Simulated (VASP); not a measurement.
# HfS2: quasiparticle gap under strain, part 2 of 5

How does the quasiparticle gap of HfS2 follow strain, and does the starting functional get the slope right? The cell is of the CdI2 type, one of the forms listed for this formula. The start is a computed cell from the Materials Project.

VASP 6.6.1, plane waves and PAW; the level of theory is named at each step.

So far. Step 2 (Relaxation): At PBE, with these data sets, the largest force is down to 0.0016 eV/Å.

**3. Ground state**

This step: PBE; plane waves and PAW (Hf_sv_GW, S_GW) (VASP 6.6.1).

The orbitals come from a self-consistent PBE run with a tight EDIFF and a narrow smearing. KPOINTS_OPT adds the bands along a path, which shows whether the mesh holds the band edges.

File INCAR:

```
SYSTEM = HfS2
PREC = Accurate
ENCUT = 330
EDIFF = 1E-08
NELM = 100
ISMEAR = 0
SIGMA = 0.01
LREAL = .FALSE.
ALGO = Normal
GGA = PE
NBANDS = 18
LASPH = .TRUE.
LORBIT = 11
LWAVE = .TRUE.
LCHARG = .FALSE.
KPAR = 8
```

File POSCAR:

```
HfS2
1.0
    3.6396641800      0.0000000000      0.0000000000
   -1.8198320900      3.1520416411      0.0000000000
    0.0000000000      0.0000000000      6.0555624700
Hf S
1 2
Direct
    0.0000000000      0.0000000000      0.0000000000
    0.3333333333      0.6666666667      0.2388795108
    0.6666666667      0.3333333333      0.7611204892
```

File KPOINTS:

```
Automatic mesh
0
Gamma
6 6 4
0 0 0
```

File KPOINTS_OPT:

```
Line mode
12
Line-mode
Reciprocal
  0.00000000   0.00000000   0.00000000 GAMMA
  0.50000000   0.00000000   0.00000000 M

  0.50000000   0.00000000   0.00000000 M
  0.33333333   0.33333333   0.00000000 K

  0.33333333   0.33333333   0.00000000 K
  0.00000000   0.00000000   0.00000000 GAMMA

  0.00000000   0.00000000   0.00000000 GAMMA
  0.00000000   0.00000000   0.50000000 A

  0.00000000   0.00000000   0.50000000 A
  0.50000000   0.00000000   0.50000000 L

  0.50000000   0.00000000   0.50000000 L
  0.33333333   0.33333333   0.50000000 H

  0.33333333   0.33333333   0.50000000 H
  0.00000000   0.00000000   0.50000000 A

  0.50000000   0.00000000   0.50000000 L
  0.50000000   0.00000000   0.00000000 M

  0.33333333   0.33333333   0.00000000 K
  0.33333333   0.33333333   0.50000000 H
```

Potentials, in the order of the species: Hf_sv_GW and S_GW (PBE family, release 64).

The run is started by

```bash
mpirun -np 8 vasp_std
```

Log:

```text
[banner, memory and clock lines left out]
running    8 mpi-ranks, on    1 nodes
 distrk:  each k-point on    1 cores,    8 groups
 distr:  one band on    1 cores,    1 groups

 POSCAR found type information on POSCAR HfS
 POSCAR found :  2 types and       3 ions
 [... a notice as in an earlier step ...]

 LDA part: xc-table for (Slater+PW92), standard interpolation
 POSCAR, INCAR and KPOINTS ok, starting setup
 FFT: planning ... GRIDC
 FFT: planning ... GRID_SOFT
 FFT: planning ... GRID
 WAVECAR not read
 entering main loop
       N       E                     dE             d eps       ncg     rms          rms(c)
DAV:   1     0.134191200355E+03    0.13419E+03   -0.94294E+03   872   0.847E+02
DAV:   2    -0.200955212011E+02   -0.15429E+03   -0.15177E+03  1160   0.238E+02
DAV:   3    -0.283127031639E+02   -0.82172E+01   -0.82012E+01  1166   0.609E+01
DAV:   4    -0.285318260046E+02   -0.21912E+00   -0.21909E+00  1440   0.758E+00
DAV:   5    -0.285334598904E+02   -0.16339E-02   -0.16339E-02  1176   0.654E-01    0.859E+01
DAV:   6    -0.258508972426E+02    0.26826E+01   -0.70956E+00   962   0.125E+01    0.646E+01
DAV:   7    -0.259622097285E+02   -0.11131E+00   -0.41999E+00  1154   0.110E+01    0.436E+00
DAV:   8    -0.256976466199E+02    0.26456E+00   -0.12381E+00   964   0.553E+00    0.521E+00
DAV:   9    -0.256821321802E+02    0.15514E-01   -0.14088E-01  1094   0.199E+00    0.123E+01
DAV:  10    -0.256792108342E+02    0.29213E-02   -0.27898E-02  1096   0.932E-01    0.280E+00
DAV:  11    -0.256793619300E+02   -0.15110E-03   -0.13329E-03  1120   0.222E-01    0.631E-01
DAV:  12    -0.256793312028E+02    0.30727E-04   -0.30518E-04  1062   0.994E-02    0.420E-01
DAV:  13    -0.256793365456E+02   -0.53429E-05   -0.39756E-05  1174   0.356E-02    0.127E-01
DAV:  14    -0.256793376465E+02   -0.11009E-05   -0.35101E-06  1122   0.109E-02    0.188E-02
DAV:  15    -0.256793376530E+02   -0.64761E-08   -0.71847E-07  1188   0.471E-03    0.967E-03
DAV:  16    -0.256793376730E+02   -0.19967E-07   -0.90174E-08  1068   0.173E-03    0.957E-04
DAV:  17    -0.256793377028E+02   -0.29845E-07   -0.10604E-08   894   0.661E-04    0.179E-03
DAV:  18    -0.256793377117E+02   -0.88990E-08   -0.14527E-09   572   0.234E-04
   1 F= -.25679338E+02 E0= -.25679338E+02  d E =-.726159E-52
 Start KPOINTS_OPT (optional k-point list driver)
k-point batch [1-24\108]
       N       E                     dE             ncg
DAV:   1    -0.331902147694E+04   -0.15328E+05      904
DAV:   2    -0.665915768939E+04   -0.33401E+04     1132
DAV:   3    -0.681751150442E+04   -0.15835E+03     1190
DAV:   4    -0.682246827666E+04   -0.49568E+01     1334
DAV:   5    -0.682250671042E+04   -0.38434E-01     1206
DAV:   6    -0.682250746686E+04   -0.75644E-03     1404
DAV:   7    -0.682250746898E+04   -0.21165E-05     1190
DAV:   8    -0.682250746902E+04   -0.41591E-07     1290
DAV:   9    -0.682250746902E+04   -0.12496E-08      980
[...]
k-point batch [97-108\108]
       N       E                     dE             ncg
DAV:   1     0.601172571350E+04   -0.10115E+05      456
DAV:   2     0.444553392416E+04   -0.15662E+04      588
DAV:   3     0.437327408326E+04   -0.72260E+02      592
DAV:   4     0.437085160595E+04   -0.24225E+01      666
DAV:   5     0.437083431167E+04   -0.17294E-01      576
DAV:   6     0.437083394546E+04   -0.36621E-03      690
DAV:   7     0.437083394449E+04   -0.96626E-06      562
DAV:   8     0.437083394448E+04   -0.14382E-07      578
DAV:   9     0.437083394448E+04   -0.12697E-08      482
 writing wavefunctions
```

Wall time 19 s (8 MPI ranks of AMD EPYC 7R43, shared host); peak memory 1.2 GiB; 2.4 min of CPU time.

Parts of OUTCAR (step 3):

```text
The static configuration has the point symmetry D_3d.

 Found     24 irreducible k-points:

   k-points           NKPTS =     24   k-points in BZ     NKDIM =     24   number of bands    NBANDS=     18

   dimension x,y,z NGX =    24 NGY =   24 NGZ =   36
   dimension x,y,z NGXF=    48 NGYF=   48 NGZF=   72

   ENCUT  =  330.0 eV  24.25 Ry    4.92 a.u.   5.39  5.39  8.97*2*pi/ulx,y,z

   NELECT =      24.0000    total number of electrons

 E-fermi :   4.2353

 k-point     1 :       0.0000    0.0000    0.0000
  band No.  band energies     occupation
    ...
      8       1.4657      2.00000
      9       1.4657      2.00000
     10       4.1024      2.00000
     11       4.1301      2.00000
     12       4.1301      2.00000
     13       6.1767      0.00000
     14       6.1767      0.00000
     15       6.7926      0.00000
     16       9.6164      0.00000
     17       9.6343      0.00000
    ...

 k-point     2 :       0.1667   -0.0000    0.0000
  band No.  band energies     occupation
    ...
      8       1.1428      2.00000
      9       1.6165      2.00000
     10       2.5741      2.00000
     11       3.5325      2.00000
     12       4.0935      2.00000
     13       6.0675      0.00000
     14       6.9207      0.00000
     15       7.2482      0.00000
     16       9.2185      0.00000
     17       9.6309      0.00000
    ...

  Total        0.1155202      0.1155202      0.1987139      0.0000000      0.0000000      0.0000000
  in kB        2.6641622      2.6641622      4.5828029      0.0000000      0.0000000      0.0000000
  external PRESSURE =       3.3037091 kB  Pullay stress =       0.0000000 kB

  energy-cutoff  :      330.00
  volume of cell :       69.47
      direct lattice vectors                 reciprocal lattice vectors
     3.639664180  0.000000000  0.000000000     0.274750623  0.158627346  0.000000000
    -1.819832090  3.152041641  0.000000000     0.000000000  0.317254692  0.000000000
     0.000000000  0.000000000  6.055562470     0.000000000  0.000000000  0.165137426

 POSITION                                       TOTAL-FORCE (eV/Angst)
 -----------------------------------------------------------------------------------
      0.00000      0.00000      0.00000         0.000000      0.000000      0.000000
     -0.00000      2.10136      1.44655        -0.000000      0.000000      0.003637
      1.81983      1.05068      4.60901         0.000000     -0.000000     -0.003637
 -----------------------------------------------------------------------------------
    total drift:                               -0.000000     -0.000000      0.000000

  FREE ENERGIE OF THE ION-ELECTRON SYSTEM (eV)
  ---------------------------------------------------
  free  energy   TOTEN  =       -25.6793377117 eV

  energy  without entropy=      -25.6793377117  energy(sigma->0) =      -25.67933771

 total charge
# of ion       s       p       d       f       tot
--------------------------------------------------
    1        4.013   5.998   1.204   0.049  11.265
    2        1.330   2.391   0.030   0.000   3.752
    3        1.330   2.391   0.030   0.000   3.752
--------------------------------------------------
tot          6.674  10.781   1.264   0.049  18.768

[... 2 parts as in an earlier step ...]

[... 7 further parts left out ...]
```

This step gave:

* free energy (TOTEN): -25.68 eV
* Fermi energy: 4.235 eV
* pressure: 0.3304 GPa
* least gap on mesh and path: 1.141 eV
* least direct gap on mesh and path: 1.961 eV

The highest empty bands on the path are converged less tightly, to about 0.1 eV. Electronic bands along the path, in eV, zero at the valence-band top; v1 is the highest filled band, c1 the lowest empty one:

```csv
point,v4,v3,v2,v1,c1,c2,c3,c4
Γ,-2.69,-0.05,-0.02,-0.02,2.02,2.02,2.64,5.46
0.55 of the way,-2.77,-2.40,-1.03,-0.54,1.61,3.36,3.61,5.59
M,-2.40,-2.39,-1.77,-1.21,1.29,4.06,4.10,6.29
0.45 of the way,-2.37,-2.25,-2.05,-1.61,2.07,3.82,3.89,5.70
K,-3.42,-2.03,-2.03,-1.62,2.65,3.71,3.71,5.68
0.45 of the way,-3.06,-2.32,-1.74,-0.64,2.28,2.88,4.11,4.92
Γ,-2.69,-0.05,-0.02,-0.02,2.02,2.02,2.64,5.46
0.45 of the way,-2.67,-0.71,-0.06,-0.06,2.01,2.01,2.80,5.61
A,-2.66,-1.63,-0.12,-0.12,1.99,1.99,2.91,5.80
0.55 of the way,-2.43,-2.21,-1.00,-0.77,1.52,3.42,3.84,5.16
L,-2.52,-2.28,-1.03,-0.90,1.14,4.05,4.13,5.83
0.45 of the way,-2.39,-2.39,-1.74,-1.13,1.83,3.87,3.89,5.56
H,-3.57,-2.04,-1.76,-1.76,2.81,3.40,3.40,6.21
0.55 of the way,-2.54,-1.93,-1.48,-0.71,2.42,2.46,4.08,5.16
A,-2.66,-1.63,-0.12,-0.12,1.99,1.99,2.91,5.80
jump to L,-2.52,-2.28,-1.03,-0.90,1.14,4.05,4.13,5.83
0.55 of the way,-2.45,-2.32,-1.37,-1.13,1.24,4.05,4.11,5.91
M,-2.40,-2.39,-1.77,-1.21,1.29,4.06,4.10,6.29
jump to K,-3.42,-2.03,-2.03,-1.62,2.65,3.71,3.71,5.68
0.45 of the way,-3.49,-1.91,-1.91,-1.80,2.72,3.57,3.57,5.89
H,-3.57,-2.04,-1.76,-1.76,2.81,3.40,3.40,6.21
```

Of the projections kept (Hf, S), the largest for each band there; the rest of the weight can lie on other orbitals:

```csv
point,v4,v3,v2,v1,c1,c2,c3,c4
Γ,S 0.58,S 0.96,S 0.96,S 0.96,Hf 0.92,Hf 0.92,Hf 0.89,Hf 0.79
M,S 0.63,S 0.68,S 0.95,S 0.94,Hf 0.79,Hf 0.99,Hf 0.97,Hf 0.90
K,S 0.72,S 0.79,S 0.79,S 0.94,Hf 0.94,Hf 0.74,Hf 0.74,Hf 0.77
Γ,S 0.58,S 0.96,S 0.96,S 0.96,Hf 0.92,Hf 0.92,Hf 0.89,Hf 0.79
A,S 0.58,S 0.96,S 0.96,S 0.96,Hf 0.92,Hf 0.92,Hf 0.86,Hf 0.55
L,S 0.64,S 0.65,S 0.94,S 0.95,Hf 0.82,Hf 0.99,Hf 0.97,S 0.81
```

The electronic bands as a text plot (rows in eV, shown from -4.8 to 4.9 only):

```
    4.7 |                            +
    4.3 |      +++       +                ++      +++    ++++
    3.8 |     +++++++++++ +           ++++++++  ++   +   +   +
    3.4 |   ++      + +++  +         + +      ++      +       +++
    3.0 |  ++            +  ++   ++++++         ++     ++
    2.6 |+++        +++++ ++  +++             +++++++        ++++
    2.2 |++        +     +++++     ++        +      ++++
    1.8 |  ++     +           +++++++++     +           +
    1.4 |    +++++                     ++                 +++
    1.0 |                                +++             +
    0.6 |
    0.2 |
   -0.2 |****             ***********                  **
   -0.6 | ** *           *  **  *   ****           ****
   -1.0 |  ****         *  *     *   ********     *  **  ***
   -1.4 |      *** ** **  * *     ***       ***  *  * **  ***
   -1.8 |       ***  *   * *         *       *********  *   *****
   -2.2 |   ***************           *************      ****   *
   -2.6 |********  *    * ********************    **********
   -3.0 |  ******** *  * *****      *         *  *        ***
   -3.4 |          *******         *************** ***** *   ****
   -3.8 |   **       ** * **     **    *      *** ***   *    ****
   -4.2 |  *  *    **  *    **  *       *    *   *
   -4.6 |**    ****           **         ****            ****
         Γ      M    K        Γ   A       L    H       A|L M|K  H
```

The cell has a gap of 1.14 eV on mesh and path. Spin-orbit coupling is left out, which can shift or reorder these edges.

**4. Empty bands**

The next step needs empty bands that the ground-state run didn't converge, so the Hamiltonian is diagonalised exactly for NBANDS bands, in a single step. LOPTICS writes the k-derivatives of the orbitals (WAVEDER), which give the long-wavelength limit of the screening.

File INCAR:

```
SYSTEM = HfS2
PREC = Accurate
ENCUT = 330
ISMEAR = 0
SIGMA = 0.01
LREAL = .FALSE.
GGA = PE
NBANDS = 296
LASPH = .TRUE.
ALGO = Exact
NELM = 1
LWAVE = .TRUE.
LCHARG = .FALSE.
LOPTICS = .TRUE.
NEDOS = 1000
CSHIFT = 0.1
```

POSCAR is that of step 3.

KPOINTS is that of step 3.

The run is started by

```bash
mpirun -np 8 vasp_std
```

Log:

```text
[banner, memory and clock lines left out]
running    8 mpi-ranks, on    1 nodes
 distrk:  each k-point on    8 cores,    1 groups
 distr:  one band on    1 cores,    8 groups

 POSCAR found type information on POSCAR HfS
 POSCAR found :  2 types and       3 ions
 [... a notice as in an earlier step ...]

 LDA part: xc-table for (Slater+PW92), standard interpolation
 found WAVECAR, reading the header
  number of bands has changed, file:    18 present:   296
  trying to continue reading WAVECAR, but it might fail
 POSCAR, INCAR and KPOINTS ok, starting setup
 FFT: planning ... GRIDC
 FFT: planning ... GRID_SOFT
 FFT: planning ... GRID
 reading WAVECAR
 random initialization beyond band           18
 the WAVECAR file was read successfully
 initial charge from wavefunction
 entering main loop
       N       E                     dE             d eps       ncg     rms          rms(c)
DIA:   1    -0.256793377074E+02   -0.25679E+02    0.00000E+00     0   0.000E+00
   1 F= -.25679338E+02 E0= -.25679338E+02  d E =-.277221E-34
 writing wavefunctions
 optical routines
 imaginary and real dielectric function
 recalculating local potential from charge density
 direction            1
 direction            2
 direction            3
```

The job ended after 17 s (8 MPI ranks; peak memory 1.3 GiB).

OUTCAR, selected parts (step 4):

```text
The static configuration has the point symmetry D_3d.

 Found     24 irreducible k-points:

   k-points           NKPTS =     24   k-points in BZ     NKDIM =     24   number of bands    NBANDS=    296

   NELECT =      24.0000    total number of electrons

 E-fermi :   4.2139

 k-point     2 :       0.1667   -0.0000    0.0000
  band No.  band energies     occupation
    ...
      8       1.1428      2.00000
      9       1.6165      2.00000
     10       2.5741      2.00000
     11       3.5325      2.00000
     12       4.0935      2.00000
     13       6.0675      0.00000
     14       6.9207      0.00000
     15       7.2482      0.00000
     16       9.2184      0.00000
     17       9.6309      0.00000
    ...

  Total        0.1155531      0.1155531      0.1987486      0.0000000      0.0000000      0.0000000
  in kB        2.6649208      2.6649208      4.5836011      0.0000000      0.0000000      0.0000000
  external PRESSURE =       3.3044809 kB  Pullay stress =       0.0000000 kB

 POSITION                                       TOTAL-FORCE (eV/Angst)
 -----------------------------------------------------------------------------------
      0.00000      0.00000      0.00000        -0.000000      0.000000      0.000000
     -0.00000      2.10136      1.44655         0.000000     -0.000000      0.003631
      1.81983      1.05068      4.60901        -0.000000      0.000000     -0.003631
 -----------------------------------------------------------------------------------
    total drift:                               -0.000000     -0.000000     -0.000000

  FREE ENERGIE OF THE ION-ELECTRON SYSTEM (eV)
  ---------------------------------------------------
  free  energy   TOTEN  =       -25.6793377074 eV

  energy  without entropy=      -25.6793377074  energy(sigma->0) =      -25.67933771

 plasma frequency squared (from intraband transitions) (eV^2)
  --------------------------------------------------------------------------------------
       0.000       0.000       0.000
       0.000       0.000      -0.000
       0.000      -0.000       0.000

[... 13 parts as in an earlier step ...]
```

The gap is read on the k-mesh alone, so it is an upper bound where the band edges lie off the mesh.

A gap read on the k-mesh alone can miss the band edges.

This step gave:

```
gap on the k-mesh              : 1.163 eV
least direct gap on the k-mesh : 1.961 eV
```

WAVECAR now holds 296 bands for 24 electrons. Its independent-particle dielectric tensor has xx, yy, zz = 12.1, 12.1, 7.2 on this mesh, which isn't tested for convergence in mesh or bands and lacks local fields.

(Continued in part 3 of 5.)

[Lines on the potential files, build, host, timing and source positions are cut from VASP's logs without a mark.]

[Logs are printed without paths, hosts, clocks, repeated set-up lines and the standing remarks that a program may print on its own settings, such as how far it seeks lower states.]

[Hosts, paths, dates, database ids (printed as entryN), source tags and the programs' standing remarks are cut or masked in the printed files.]

[Pressures printed for these runs are not shown converged in the cutoff: they can be off by several GPa and have the wrong sign.]

[In band tables of VASP the shares of atoms and orbitals are scaled to a sum of 1 inside the atoms' spheres.]
